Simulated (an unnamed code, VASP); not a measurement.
## Ti (Titanium) in two plane-wave programs

Aim: how closely do two programs agree when they are given the same cell, functional and k mesh? The cell is taken from a series of VASP runs on this material, whose earlier steps may have relaxed, scaled or displaced it; both programs get it as it stands.

Program: the unnamed code. Level of theory: plane waves, with VASP 6.6.1 beside it; relaxation of cell and atoms at PBE. Results are calculated unless marked as measured.

This is not the structure that Ti takes at ambient pressure and room temperature (hexagonal, No. 194); it is a model or a phase of other conditions.

## Step 1: Set-up

Symmetry: Im-3m, No. 229, cubic system. Conventional cell: a = 3.247 Å, b = 3.247 Å, c = 3.247 Å, α = 90.00°, β = 90.00°, γ = 90.00°. Nearest to Ti lie 8 Ti at 2.81 Å.

## Step 2: VASP: relaxation of cell and atoms, PBE

The relaxed volume is the usual yardstick between codes: its relative difference is about their pressure difference at one cell divided by the bulk modulus.

Lines of VASP's logs that name or quote its potential files are left out.

Contents of INCAR:

```
SYSTEM = Ti
PREC = Accurate
ENCUT = 450
EDIFF = 1E-06
NELM = 100
ISMEAR = 1
SIGMA = 0.1
LREAL = .FALSE.
ALGO = Normal
GGA = PE
NBANDS = 12
LORBIT = 11
LWAVE = .FALSE.
LCHARG = .FALSE.
KPAR = 2
IBRION = 2
NSW = 50
ISIF = 3
EDIFFG = -0.01
```

Contents of POSCAR:

```
Ti
1.0
   -1.6235467425      1.6235467425      1.6235467425
    1.6235467425     -1.6235467425      1.6235467425
    1.6235467425      1.6235467425     -1.6235467425
Ti
1
Direct
    0.0000000000      0.0000000000      0.0000000000
```

Contents of KPOINTS:

```
Automatic mesh
0
Gamma
12 12 12
0 0 0
```

The projector-augmented-wave data sets are Ti_sv (PBE family, release 64).

Started as:

```bash
$ mpirun -np 2 vasp_std
```

Numbers of over 12 decimals in the logs are rounded to 6 here.

What it wrote:

```text
[banner, memory and clock lines left out]
running    2 mpi-ranks, on    1 nodes
 distrk:  each k-point on    1 cores,    2 groups
 distr:  one band on    1 cores,    1 groups

 POSCAR found type information on POSCAR Ti
 POSCAR found :  1 types and       1 ions
 LDA part: xc-table for (Slater+PW92), standard interpolation
 POSCAR, INCAR and KPOINTS ok, starting setup
 FFT: planning ... GRIDC
 FFT: planning ... GRID_SOFT
 FFT: planning ... GRID
 WAVECAR not read
 entering main loop
       N       E                     dE             d eps       ncg     rms          rms(c)
DAV:   1     0.803821935555E+02    0.80382E+02   -0.60692E+03  1728   0.110E+03
DAV:   2    -0.490957178503E+01   -0.85292E+02   -0.82811E+02  1804   0.281E+02
DAV:   3    -0.866462754596E+01   -0.37551E+01   -0.37135E+01  2368   0.609E+01
DAV:   4    -0.873533369383E+01   -0.70706E-01   -0.70671E-01  1936   0.766E+00
DAV:   5    -0.873705374721E+01   -0.17201E-02   -0.17200E-02  2032   0.104E+00    0.838E+00
DAV:   6    -0.771643173260E+01    0.10206E+01   -0.25214E+00  1880   0.220E+01    0.213E+00
DAV:   7    -0.771355839075E+01    0.28733E-02   -0.75961E-02  2024   0.289E+00    0.127E+00
DAV:   8    -0.772339749322E+01   -0.98391E-02   -0.34721E-02  1820   0.230E+00    0.144E-01
DAV:   9    -0.772376801758E+01   -0.37052E-03   -0.35761E-03  2140   0.621E-01    0.819E-02
DAV:  10    -0.772379520871E+01   -0.27191E-04   -0.25229E-04  1892   0.189E-01    0.134E-02
DAV:  11    -0.772377308555E+01    0.22123E-04   -0.19743E-05  1980   0.697E-02    0.637E-03
DAV:  12    -0.772377280980E+01    0.27575E-06   -0.98626E-07  1340   0.134E-02
   1 F= -.77237728E+01 E0= -.77237744E+01  d E =-.772377E+01
 curvature:   0.00 expect dE= 0.000E+00 dE for cont linesearch  0.000E+00
 trial: gam= 0.00000 g(F)=  0.290E-62 g(S)=  0.103E-04 ort = 0.000E+00 (trialstep = 0.100E+01)
 search vector abs. value=  0.103E-04
 reached required accuracy - stopping structural energy minimisation
```

Parts of OUTCAR (step 2):

```text
ion  position               nearest neighbor table
   1  0.000  0.000  0.000-

  LATTYP: Found a body centered cubic cell.
 ALAT       =     3.2470934850

 Subroutine GETGRP returns: Found 48 space group operations
 (whereof 48 operations were pure point group operations)

The static configuration has the point symmetry O_h .

 Found     72 irreducible k-points:

   k-points           NKPTS =     72   k-points in BZ     NKDIM =     72   number of bands    NBANDS=     12

   dimension x,y,z NGX =    20 NGY =   20 NGZ =   20
   dimension x,y,z NGXF=    40 NGYF=   40 NGZF=   40

   ENCUT  =  450.0 eV  33.07 Ry    5.75 a.u.   4.86  4.86  4.86*2*pi/ulx,y,z

   NELECT =      12.0000    total number of electrons

 k-points in reciprocal lattice and weights: Automatic mesh
   0.00000000  0.00000000  0.00000000       0.001
   0.08333333  0.00000000  0.00000000       0.007
   0.16666667  0.00000000  0.00000000       0.007
   0.25000000  0.00000000  0.00000000       0.007
   0.33333333  0.00000000  0.00000000       0.007
   0.41666667  0.00000000  0.00000000       0.007
   0.50000000  0.00000000  0.00000000       0.003
   0.08333333  0.08333333  0.00000000       0.014
   0.16666667  0.08333333 -0.00000000       0.028
[...]
0.50000000  0.50000000  0.41666667       0.007
   0.50000000  0.50000000  0.50000000       0.001

 average (electrostatic) potential at core
       1 -72.1645

 E-fermi :   8.2712

 k-point     1 :       0.0000    0.0000    0.0000
  band No.  band energies     occupation
      1     -48.2505      2.00000
      2     -24.0924      2.00000
      3     -24.0924      2.00000
      4     -24.0924      2.00000
      5       2.2600      2.00000
      6       9.2484     -0.00000
      7       9.2484     -0.00000
      8       9.2484     -0.00000
      9      11.0366      0.00000
     10      11.0366      0.00000
    ...

 k-point     2 :       0.0833    0.0000    0.0000
  band No.  band energies     occupation
      1     -48.2413      2.00000
      2     -24.1416      2.00000
      3     -24.1074      2.00000
      4     -24.0927      2.00000
      5       2.4996      2.00000
      6       9.1388     -0.00000
      7       9.2142     -0.00000
      8       9.4236     -0.00000
      9      10.9139      0.00000
     10      11.0435      0.00000
    ...

 k-point     3 :       0.1667    0.0000    0.0000
  band No.  band energies     occupation
      1     -48.2158      2.00000
      2     -24.2744      2.00000
      3     -24.1485      2.00000
      4     -24.0935      2.00000
      5       3.1798      2.00000
      6       8.8527     -0.00000
      7       9.0358     -0.00000
      8       9.9266     -0.00000
      9      10.7307      0.00000
     10      11.0734      0.00000
    ...

  Total       -0.0084375     -0.0084375     -0.0084375      0.0000000     -0.0000000     -0.0000000
  in kB       -0.7897188     -0.7897188     -0.7897188      0.0000000     -0.0000000     -0.0000000
  external PRESSURE =      -0.7897188 kB  Pullay stress =       0.0000000 kB

  energy-cutoff  :      450.00
  volume of cell :       17.12
      direct lattice vectors                 reciprocal lattice vectors
    -1.623546743  1.623546743  1.623546743     0.000000000  0.307967727  0.307967727
     1.623546743 -1.623546743  1.623546743     0.307967727  0.000000000  0.307967727
     1.623546743  1.623546743 -1.623546743     0.307967727  0.307967727  0.000000000

 POSITION                                       TOTAL-FORCE (eV/Angst)
 -----------------------------------------------------------------------------------
      0.00000      0.00000      0.00000         0.000000      0.000000      0.000000
 -----------------------------------------------------------------------------------
    total drift:                                0.000000     -0.000000      0.000000

  FREE ENERGIE OF THE ION-ELECTRON SYSTEM (eV)
  ---------------------------------------------------
  free  energy   TOTEN  =        -7.7237728098 eV

  energy  without entropy=       -7.7237774390  energy(sigma->0) =       -7.72377435

 reached required accuracy - stopping structural energy minimisation

 total charge
# of ion       s       p       d       tot
------------------------------------------
    1        2.245   6.111   1.927  10.283

[... 3 further parts left out ...]
```

## Step 3: unnamed code: relaxation of cell and atoms, PBE

The unnamed code runs on its default PAW (the set named soft_2) files.

The same cell, functional, mesh and smearing now go to the unnamed code, which takes its cutoff from its data sets.

Contents of input.yaml:

```yaml
crystal:
  lattice:
    - [-1.6235467425, 1.6235467425, 1.6235467425]
    - [1.6235467425, -1.6235467425, 1.6235467425]
    - [1.6235467425, 1.6235467425, -1.6235467425]
  atoms:
    - { symbol: Ti, position: [0.0, 0.0, 0.0] }
hamiltonian:
  xc: pbe
  pseudopotentials: { kind: paw }
kpoints:
  mp_grid: { grid: [12, 12, 12] }
scf:
  occupations: { method: methfessel_paxton, width: 0.1 }
relax:
  f_tol: 0.01
  max_steps: 60
  cell: { stress_tol: 0.05 }
output:
  forces: true
  stress: true
```

Started as:

```bash
$ dft run input.yaml --threads 4 --pin off --max-ram 9216MiB --backend cpu --events-out ev --progress --plain --runs-dir out
```

What it wrote:

```text
Engine: dft, x86_64-unknown-linux-gnu
Pseudopotentials: kind: paw
Pseudopotential: Ti, paw, valence charge 12, recommended cutoff 420 eV (normal), Ti.paw
Functional definition: PBE
  parameter kappa = 0.804
  parameter beta = 0.066725
  exchange = pbe_x(kappa = kappa, mu = beta*pi^2/3)
  correlation = pbe_c(beta = beta)
Crystal: 1 atoms, lattice volume = 17.118 Å³
Basis set: ecut = 420 eV, 321 PW (Γ), exchange–correlation on 40×40×40 points (8 copies of the dense FFT grid, shifted against one another)
Bands: 10, of which v1, the nominal top of the filled ones, is band 6 counted from 1 (5 counted from 0)
Symmetry: 48 space group operations
Space group: Im-3m (ITA 229), of the structure as read, at distance tolerance 2.6e-5 Å
k-points: 72 of 1728
Non-local potential: Ti, projectors of the file, l = 0: 3, l = 1: 2, l = 2: 3, l = 3: 1
PAW form: soft (Blöchl's): semilocal exchange-correlation on the pseudo side does not see the compensation charge
PAW one-centre angular grid: Ti, 590 points (default); XC on 64 Gauss nodes
Initial density: superposition of atomic densities (neutral atoms: chi_scale 0, normalization atom), corrected by the library's trained network
Initial wavefunctions: pseudopotential atomic-orbital guess
Functional: x = pbe(κ = 0.804, μ = 0.219515), c = pbe(β = 0.066725)
SCF iter   1: F=—  HF=-2499.556708 eV  |F-HF|=—  |Δ(HF+E_count)|=         —  Δρ=2.70e-3  dr2=1.22e-3  ethr=1.77e-3  ⟨swp⟩=4.4  Hψ=3785  notcnv=0
preconditioner: auto → none  [metal: Δε(μ)=0.062 eV  Ē_g=4.182 eV  σ=0.100 eV  W_gap=0.44  n_scr=0 (ndim 8)  ℏωp=17.9 eV  f_vac=0.000  D(μ)=2.23/eV (n_scr^D=42)]
SCF iter   2: F=—  HF=-2499.556391 eV  |F-HF|=—  |Δ(HF+E_count)|=   3.17e-4  S|Δr|=    0.00e0  Δρ=1.39e-3  dr2=1.63e-4  ethr=1.02e-5  ⟨swp⟩=1.9  Hψ=1616  notcnv=0
SCF iter   3: F=—  HF=-2499.556357 eV  |F-HF|=—  |Δ(HF+E_count)|=   3.42e-5  S|Δr|=    0.00e0  Δρ=5.49e-4  dr2=1.60e-5  ethr=1.36e-6  ⟨swp⟩=2.4  Hψ=1100  notcnv=0
SCF iter   4: F=—  HF=-2499.556371 eV  |F-HF|=—  |Δ(HF+E_count)|=   1.39e-5  S|Δr|=    0.00e0  Δρ=9.40e-5  dr2=6.71e-7  ethr=1.34e-7  ⟨swp⟩=2.0  Hψ=1063  notcnv=0
SCF iter   5: F=-2499.556371 eV  HF=-2499.556371 eV  |F-HF|=7.99e-10  |Δ(HF+E_count)|=   5.03e-7  S|Δr|=    0.00e0  Δρ=7.30e-6  dr2=5.96e-9  ethr=8.33e-10  ⟨swp⟩=4.0  Hψ=2038  notcnv=0
SCF 1 converged in 5 iterations: F = -2499.556371 eV  dr2 = 5.96e-9
  greatest PAW one-centre occupation: 0.999 electrons in one spin orbital (limit 2), on the Ti atom at site 0 (counted from 0), in its partial waves of l = 0
relax step   1: F+E_penalty+E_count = -2499.55637111 eV  Δ(F+E_penalty+E_count) = +0.000e0 eV  max|allowed force component| = 0.000e0 eV/Å  Δτ_max = 0.0000 Å  P = +0.507 GPa  Ω = 17.118 Å³  (5 SCF iters, dr2 threshold 1.00e-7 eV, accepted)
[...]
relax step   2: F+E_penalty+E_count = -2499.55642350 eV  Δ(F+E_penalty+E_count) = -5.239e-5 eV  max|allowed force component| = 0.000e0 eV/Å  Δτ_max = 0.0000 Å  P = -0.352 GPa  Ω = 17.259 Å³  energy of the carried Pulay correction = -1.339e-5 eV  (4 SCF iters, dr2 threshold 1.00e-7 eV, accepted)
[...]
relax step   3: F+E_penalty+E_count = -2499.55649318 eV  Δ(F+E_penalty+E_count) = -6.968e-5 eV  max|allowed force component| = 0.000e0 eV/Å  Δτ_max = 0.0000 Å  P = -0.002 GPa  Ω = 17.201 Å³  energy of the carried Pulay correction = -7.893e-6 eV  (3 SCF iters, dr2 threshold 1.00e-7 eV, accepted)
[...]
relax step   4: F+E_penalty+E_count = -2499.55649996 eV  Δ(F+E_penalty+E_count) = -6.779e-6 eV  max|allowed force component| = 0.000e0 eV/Å  Δτ_max = 0.0000 Å  P = -0.003 GPa  Ω = 17.201 Å³  stress off target by 3.26e-3 GPa  SCF on the basis re-selected at this cell (its energy is not comparable with the rows above)  (5 SCF iters)
basis re-selected at this cell: Δ(F+E_penalty+E_count) = -6.779e-6 eV, ΔP = -0.001 GPa vs the last step (what re-selecting the basis moved, of the pressure what is left beyond the Pulay correction that the steps carried, after the strain that the cell walked since its last selection, with what the two solves' SCF thresholds leave and, on support functions, any second-order correction that the steps lacked; it is no measure of the basis error at this ecutwfc). This SCF's stress stands 3.26e-3 GPa from its target on what of the cell is left free (relax.cell.stress_tol is 5.00e-2 GPa) and its largest allowed force component is 0.00e0 eV/Å (relax.f_tol is 1.00e-2 eV/Å): [rest of the remark cut]
SCF converged after 5 iterations
Stability not checked: this state was not tested for a lower state beside it, because cold or Methfessel-Paxton smearing, or corrected tetrahedra, fill the levels in a way that the test cannot read (fill_not_monotonic; see scf.lower_state_search)
Free energy (F): -2499.556500 eV
Harris-Foulkes:  -2499.556500 eV  (|F-HF|=2.73e-12)
Internal energy: -2499.556456 eV  (E = F + TS)
E sigma→0 (E₀):  -2499.556489 eV
Entropy (-TS):   -0.000044 eV (-0.044 meV/atom)
Fermi energy:    13.309954 eV
--- Per-component energies (eV) ---
  E_band       = -154.643779
  E_kinetic    = 272.931295
  E_local      = -808.256874  (includes V_loc(G=0)·N_el)
  E_nonlocal   = 8.461539
  E_hartree    = 332.751009
  E_xc         = -97.496624
  E_vxc        = -121.982133  (∫ρ·V_xc dr)
  E_paw        = -1047.835526  (= ΣΔE_a)
  E_vpaw       = -171.299761  (= ΣTr[D̂ρ^β])
  E_aug_tail   = 0.000118  (compensation charges beyond the density's cutoff)
  E_ewald      = -1160.111392
  E_smearing   = -0.000044  (= −TS)
  E_closure    = -0.000000  (closes the sum)
  Σ components = -2499.556500   (vs F -2499.556500, Δ=0.00e0)
--- Forces (eV/Å), atoms counted from 1 ---
  atom   1  Ti    -0.00000000    -0.00000000     0.00000000
  max |Σ_I F_I| component: 6.78e-32 eV/Å
--- Stress (GPa, compression-positive) ---
       -0.003258      -0.000000       0.000000
        0.000000      -0.003258      -0.000000
        0.000000      -0.000000      -0.003258
  P = ⅓ Tr σ = -0.0033 GPa (-0.033 kbar)
--- Relaxed structure (3 steps of the walk, 3 accepted, 1 SCFs on fresh bases) ---
  F+E_penalty+E_count = -2499.55649996 eV   max|allowed force component| = 0.000e0 eV/Å   (the final SCF, on the basis selected at the relaxed cell)
  cell:  # Å, volume = 17.2010 Å³
    - [-1.626165, 1.626165, 1.626165]
    - [1.626165, -1.626165, 1.626165]
    - [1.626165, 1.626165, -1.626165]
  atoms:
    - { symbol: Ti, position: [0.0, 0.0, 0.0] }
```

Run time: 2 s. Hardware: 4 threads of AMD EPYC 7R13 (Zen 3), shared host; peak memory 0.35 GiB.

## Step 4: Comparison

Known differences besides the potentials themselves: both relaxations stop at a tolerance, which leaves soft axes loose, and VASP keeps its plane-wave basis; the cutoff is 420 eV in the unnamed code and 450 eV in VASP; VASP leaves aspherical gradient terms in its spheres out (LASPH is not set), the unnamed code keeps them; the unnamed code adds a Pulay correction to the stress that steers its cell, VASP none. Total energies have different zeros and are not compared.

Compared:

```
                                         quantity  unnamed  VASP  difference
                                      volume (Å³)   17.20  17.12     +0.48 %
edge a after relaxation, in the typed setting (Å)   2.817  2.812     +0.16 %
```

The walks stopped with 0.00 GPa left in the unnamed code and -0.08 GPa in VASP; each walk ends within a tolerance, so the volume difference is uncertain by about these residues over the bulk modulus, most in soft cells.

## Step 5: Results

```
difference in volume (relaxation of cell and atoms, PBE) : 0.48 %
```

The difference in volume is 0.48 % (relaxation of cell and atoms, PBE), within the 1.2 % picked in this series as the mark of a large difference, as far as the stopping tolerances let one tell. 1 further run of this series is not shown here. How closely two codes agree says nothing of how well the functional describes the real material.

[Lines on the potential files, build, host, timing and source positions are cut from VASP's logs without a mark.]

[Logs are printed without paths, hosts, clocks, repeated set-up lines and the standing remarks that a program may print on its own settings, such as how far it seeks lower states.]

[Hosts, paths, dates, database ids (printed as entryN), source tags and the programs' standing remarks are cut or masked in the printed files.]
